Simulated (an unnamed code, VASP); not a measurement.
# Cross-check of GaAs between VASP and the unnamed code, part 2 of 2

Aim: how closely do two programs agree when they are given the same cell, functional and k mesh? The cell is taken from a series of runs on this material, whose earlier steps may have relaxed, scaled, displaced or heated it; both programs get it as it stands.

VASP 6.6.1 and the unnamed code.

So far: The structure; VASP: zone-centre phonons, PBE.

## Step 3: unnamed code: zone-centre phonons, PBE

Level of this step: the unnamed code beside VASP: Kohn-Sham DFT, plane waves, PBE (unnamed code).

The unnamed code runs on its PAW soft_1 files.

The same cell, functional and mesh now go to the unnamed code, which takes its cutoff from its data sets.

The input, input.yaml:

```yaml
crystal:
  lattice:
    - [0.0, 2.7580292932, 2.9679387775]
    - [2.7580292932, 0.0, 2.9679387775]
    - [2.7580292932, 2.7580292932, 0.0]
  atoms:
    - { symbol: Ga, position: [0.0, 0.0, 0.0] }
    - { symbol: As, position: [0.75, 0.75, 0.75] }
kpoints:
  mp_grid: { grid: [12, 12, 12] }
hamiltonian:
  xc: pbe
  pseudopotentials: { kind: paw, paw: { folder: soft_1 } }
scf:
  occupations: { method: fixed }
output:
  eigenvalues: true
phonons:
  method: dfpt
```

On the command line:

```console
> dft run input.yaml --threads 4 --pin off --max-ram 10240MiB --backend cpu --events-out ev --progress --plain --runs-dir out
```

Numbers of over 12 decimals in the logs are rounded to 6 here.

What it wrote:

```text
zone centre: on kpoints.mp_grid the ground state, and the responses unless they are solved on pairs of k-points, stand on 280 of the mesh's 1728 k-points, reduced under 4 symmetry operations, with k and −k counted as one. Each operation leaves every solved displacement unchanged or reverses it
Engine: dft, aarch64-unknown-linux-gnu
Pseudopotentials: kind: paw
Pseudopotential: Ga, paw, valence charge 13, recommended cutoff 420 eV (normal), soft_1/Ga.paw
Pseudopotential: As, paw, valence charge 15, recommended cutoff 420 eV (normal), soft_1/As.paw
Functional definition: PBE
  parameter kappa = 0.804
  parameter beta = 0.066725
  exchange = pbe_x(kappa = kappa, mu = beta*pi^2/3)
  correlation = pbe_c(beta = beta)
Crystal: 2 atoms, lattice volume = 45.153 Å³
Basis set: ecut = 420 eV, 901 PW (Γ), exchange–correlation on 60×60×60 points (8 copies of the dense FFT grid, shifted against one another)
Bands: 18, of which v1, the nominal top of the filled ones, is band 14 counted from 1 (13 counted from 0)
Symmetry: 8 space group operations
k-points: 280 of 1728 (irreducible under 4 space group operations, time reversal used)
Non-local potential: Ga, projectors of the file, l = 0: 2, l = 1: 2, l = 2: 3, l = 3: 1
Non-local potential: As, projectors of the file, l = 0: 2, l = 1: 2, l = 2: 3, l = 3: 1
PAW form: soft (Blöchl's): semilocal exchange-correlation on the pseudo side does not see the compensation charge
PAW one-centre angular grid: Ga, 590 points (default); XC on 64 Gauss nodes
PAW one-centre angular grid: As, 590 points (default); XC on 64 Gauss nodes
Initial density: superposition of atomic densities (chi_scale 0.1, normalization cell, long waves kept (reshape's long-wave potential 0.00 eV rms))
Initial wavefunctions: pseudopotential atomic-orbital guess
Functional: x = pbe(κ = 0.804, μ = 0.219515), c = pbe(β = 0.066725)
SCF iter   1: F=—  HF=-8639.903196 eV  |F-HF|=—  |Δ(HF+E_count)|=         —  Δρ=4.37e-2  dr2=4.81e-1  ethr=3.10e-3  ⟨swp⟩=4.7  Hψ=21469  notcnv=0  defer=513
preconditioner: auto → none  [insulator: Δε(μ)=0.321 eV  Ē_g=15.715 eV  n_scr=14 (ndim 8)  ℏωp=23.4 eV  f_vac=0.001  ε∞_Penn≈3.2]
SCF iter   2: F=—  HF=-8639.831102 eV  |F-HF|=—  |Δ(HF+E_count)|=   7.21e-2  Δρ=1.86e-2  dr2=8.73e-2  ethr=1.72e-3  ⟨swp⟩=2.0  Hψ=7873  notcnv=0  defer=527
SCF iter   3: F=—  HF=-8639.825459 eV  |F-HF|=—  |Δ(HF+E_count)|=   5.64e-3  Δρ=6.01e-3  dr2=9.48e-3  ethr=3.12e-4  ⟨swp⟩=2.0  Hψ=8161  notcnv=0  defer=530
SCF iter   4: F=—  HF=-8639.817757 eV  |F-HF|=—  |Δ(HF+E_count)|=   7.70e-3  Δρ=9.25e-4  dr2=1.32e-4  ethr=3.39e-5  ⟨swp⟩=2.4  Hψ=8250  notcnv=0  defer=559
SCF iter   5: F=—  HF=-8639.817853 eV  |F-HF|=—  |Δ(HF+E_count)|=   9.56e-5  Δρ=2.34e-4  dr2=1.80e-5  ethr=4.70e-7  ⟨swp⟩=2.0  Hψ=9507  notcnv=0  defer=559
SCF iter   6: F=—  HF=-8639.817854 eV  |F-HF|=—  |Δ(HF+E_count)|=   1.51e-6  Δρ=7.20e-5  dr2=1.23e-6  ethr=6.41e-8  ⟨swp⟩=2.0  Hψ=8960  notcnv=0  defer=507
SCF iter   7: F=—  HF=-8639.817854 eV  |F-HF|=—  |Δ(HF+E_count)|=   1.50e-7  Δρ=1.03e-5  dr2=3.50e-8  ethr=4.40e-9  ⟨swp⟩=2.9  Hψ=8860  notcnv=0
SCF iter   8: F=—  HF=-8639.817854 eV  |F-HF|=—  |Δ(HF+E_count)|=   4.73e-8  Δρ=2.70e-6  dr2=2.22e-9  ethr=1.25e-10  ⟨swp⟩=2.0  Hψ=8960  notcnv=0
SCF iter   9: F=-8639.817854 eV  HF=-8639.817854 eV  |F-HF|=2.33e-10  |Δ(HF+E_count)|=   1.85e-9  Δρ=4.99e-7  dr2=9.66e-11  ethr=1.00e-12  ⟨swp⟩=6.9  Hψ=35899  notcnv=0
SCF 1 converged in 9 iterations: F = -8639.817854 eV  dr2 = 9.66e-11
  greatest PAW one-centre occupation: 0.999 electrons in one spin orbital (limit 2), on the As atom at site 1 (counted from 0), in its partial waves of l = 2
DFPT response loops at Γ: preconditioner auto → none (the input reference at scf.mixing.eps_inf says where Resta's filter doesn't serve); β = 0.50; Broyden in place of MSR1
SCF converged after 9 iterations
Free energy (F): -8639.817854 eV
Harris-Foulkes:  -8639.817854 eV  (|F-HF|=2.33e-10)
Internal energy: -8639.817854 eV  (E = F + TS)
E sigma→0 (E₀):  -8639.817854 eV
Fermi energy:    8.088236 eV
--- Per-component energies (eV) ---
  E_band       = -318.987203
  E_kinetic    = 209.911151
  E_local      = -3652.894072  (includes V_loc(G=0)·N_el)
  E_nonlocal   = -486.313909
  E_hartree    = 2129.683090
  E_xc         = -133.993763
  E_vxc        = -130.078516  (∫ρ·V_xc dr)
  E_paw        = -4004.767264  (= ΣΔE_a)
  E_vpaw       = -518.977749  (= ΣTr[D̂ρ^β])
  E_aug_tail   = -0.000236  (compensation charges beyond the density's cutoff)
  E_ewald      = -2701.442850
  E_smearing   = -0.000000  (= −TS)
  E_closure    = 0.000000  (closes the sum)
  Σ components = -8639.817854   (vs F -8639.817854, Δ=0.00e0)
--- Band table (eV; the first three rows and the last of 280) ---
  k-point 0: bands = [... 10 lower, -4.7865, 7.6169, 8.0882, 8.0882, 8.4098, 11.6422, 11.6422, 11.8394]
  k-point 1: bands = [... 10 lower, -4.7045, 6.6834, 7.6716, 7.9901, 9.2704, 11.6998, 11.8135, 12.0793]
  k-point 2: bands = [... 10 lower, -4.4658, 5.2141, 7.3575, 7.7598, 9.5438, 12.1074, 12.2195, 12.7712]
  k-point 279: bands = [... 10 lower, -2.4745, 0.8417, 5.6019, 5.6019, 9.7318, 10.0654, 18.0677, 18.0677]
--- Phonons (Γ-DFPT): 4 representative perturbations + reference, on 280 of 1728 k-points (Σ response iterations 12) ---
  k mesh reduced under 4 symmetry operations, with k and −k counted as one. Each operation leaves every solved displacement unchanged or reverses it
  ASR residual: 2.562e-4 → 0.000e0 eV/Å²; symmetrization residual: 3.479e-6 eV/Å²
  ASR residual per site (eV/Å²): 4.29e-5 2.56e-4
  Γ frequencies (cm⁻¹): 0.00 0.00 0.00 264.34 264.34 267.58
  non-analytic LO–TO correction: not included (Born effective charges unavailable; polar crystals: no LO–TO splitting at Γ)
```

Run time: 32 s. Hardware: 4 threads of Arm Neoverse V1, shared host; peak memory 0.95 GiB.

The column dr2 measures how far the density is from self-consistency, as an energy; F and HF (Harris–Foulkes) agree once it is small.

## Step 4: Comparison

Known differences besides the potentials themselves: fixed occupations in the unnamed code, narrow Gaussian smearing in VASP; the data sets hold 28 valence electrons in the unnamed code (on its PAW soft_1 files) and 18 in VASP; the cutoff is 420 eV in the unnamed code and 500 eV in VASP. Total energies have different zeros and are not compared.

The two programs side by side:

| quantity | unnamed code | VASP | difference |
| --- | --- | --- | --- |
| optical mode 1 to 2 (cm⁻¹) | 264.3 | 264.9 | -0.22 % |
| optical mode 3 (cm⁻¹) | 267.6 | 268.2 | -0.23 % |

Modes are paired by rising frequency, not by their patterns, so a pair may set unlike modes beside each other; they are those without the splitting of longitudinal modes.

## Step 5: What came out

* r.m.s. difference of the optical zone-centre modes, each program's sorted by frequency (zone-centre phonons, PBE): 0.59 cm⁻¹

In words: The r.m.s. difference of the optical zone-centre modes, each program's sorted by frequency is 0.59 cm⁻¹ (zone-centre phonons, PBE). The data sets hold unlike numbers of valence electrons (28 in the unnamed code and 18 in VASP), so part of the differences may come from the potentials. Such differences can come from data sets, numerical settings and the points named under the comparisons, not from the functional's error against experiment.

[Lines on the potential files, build, host, timing and source positions are cut from VASP's logs without a mark.]

[Logs are printed without paths, hosts, clocks, repeated set-up lines and the standing remarks that a program may print on its own settings, such as how far it seeks lower states.]

[Hosts, paths, dates, database ids (printed as entryN), source tags and the programs' standing remarks are cut or masked in the printed files.]

[VASP runs that did not converge can be left out without a line of their own.]
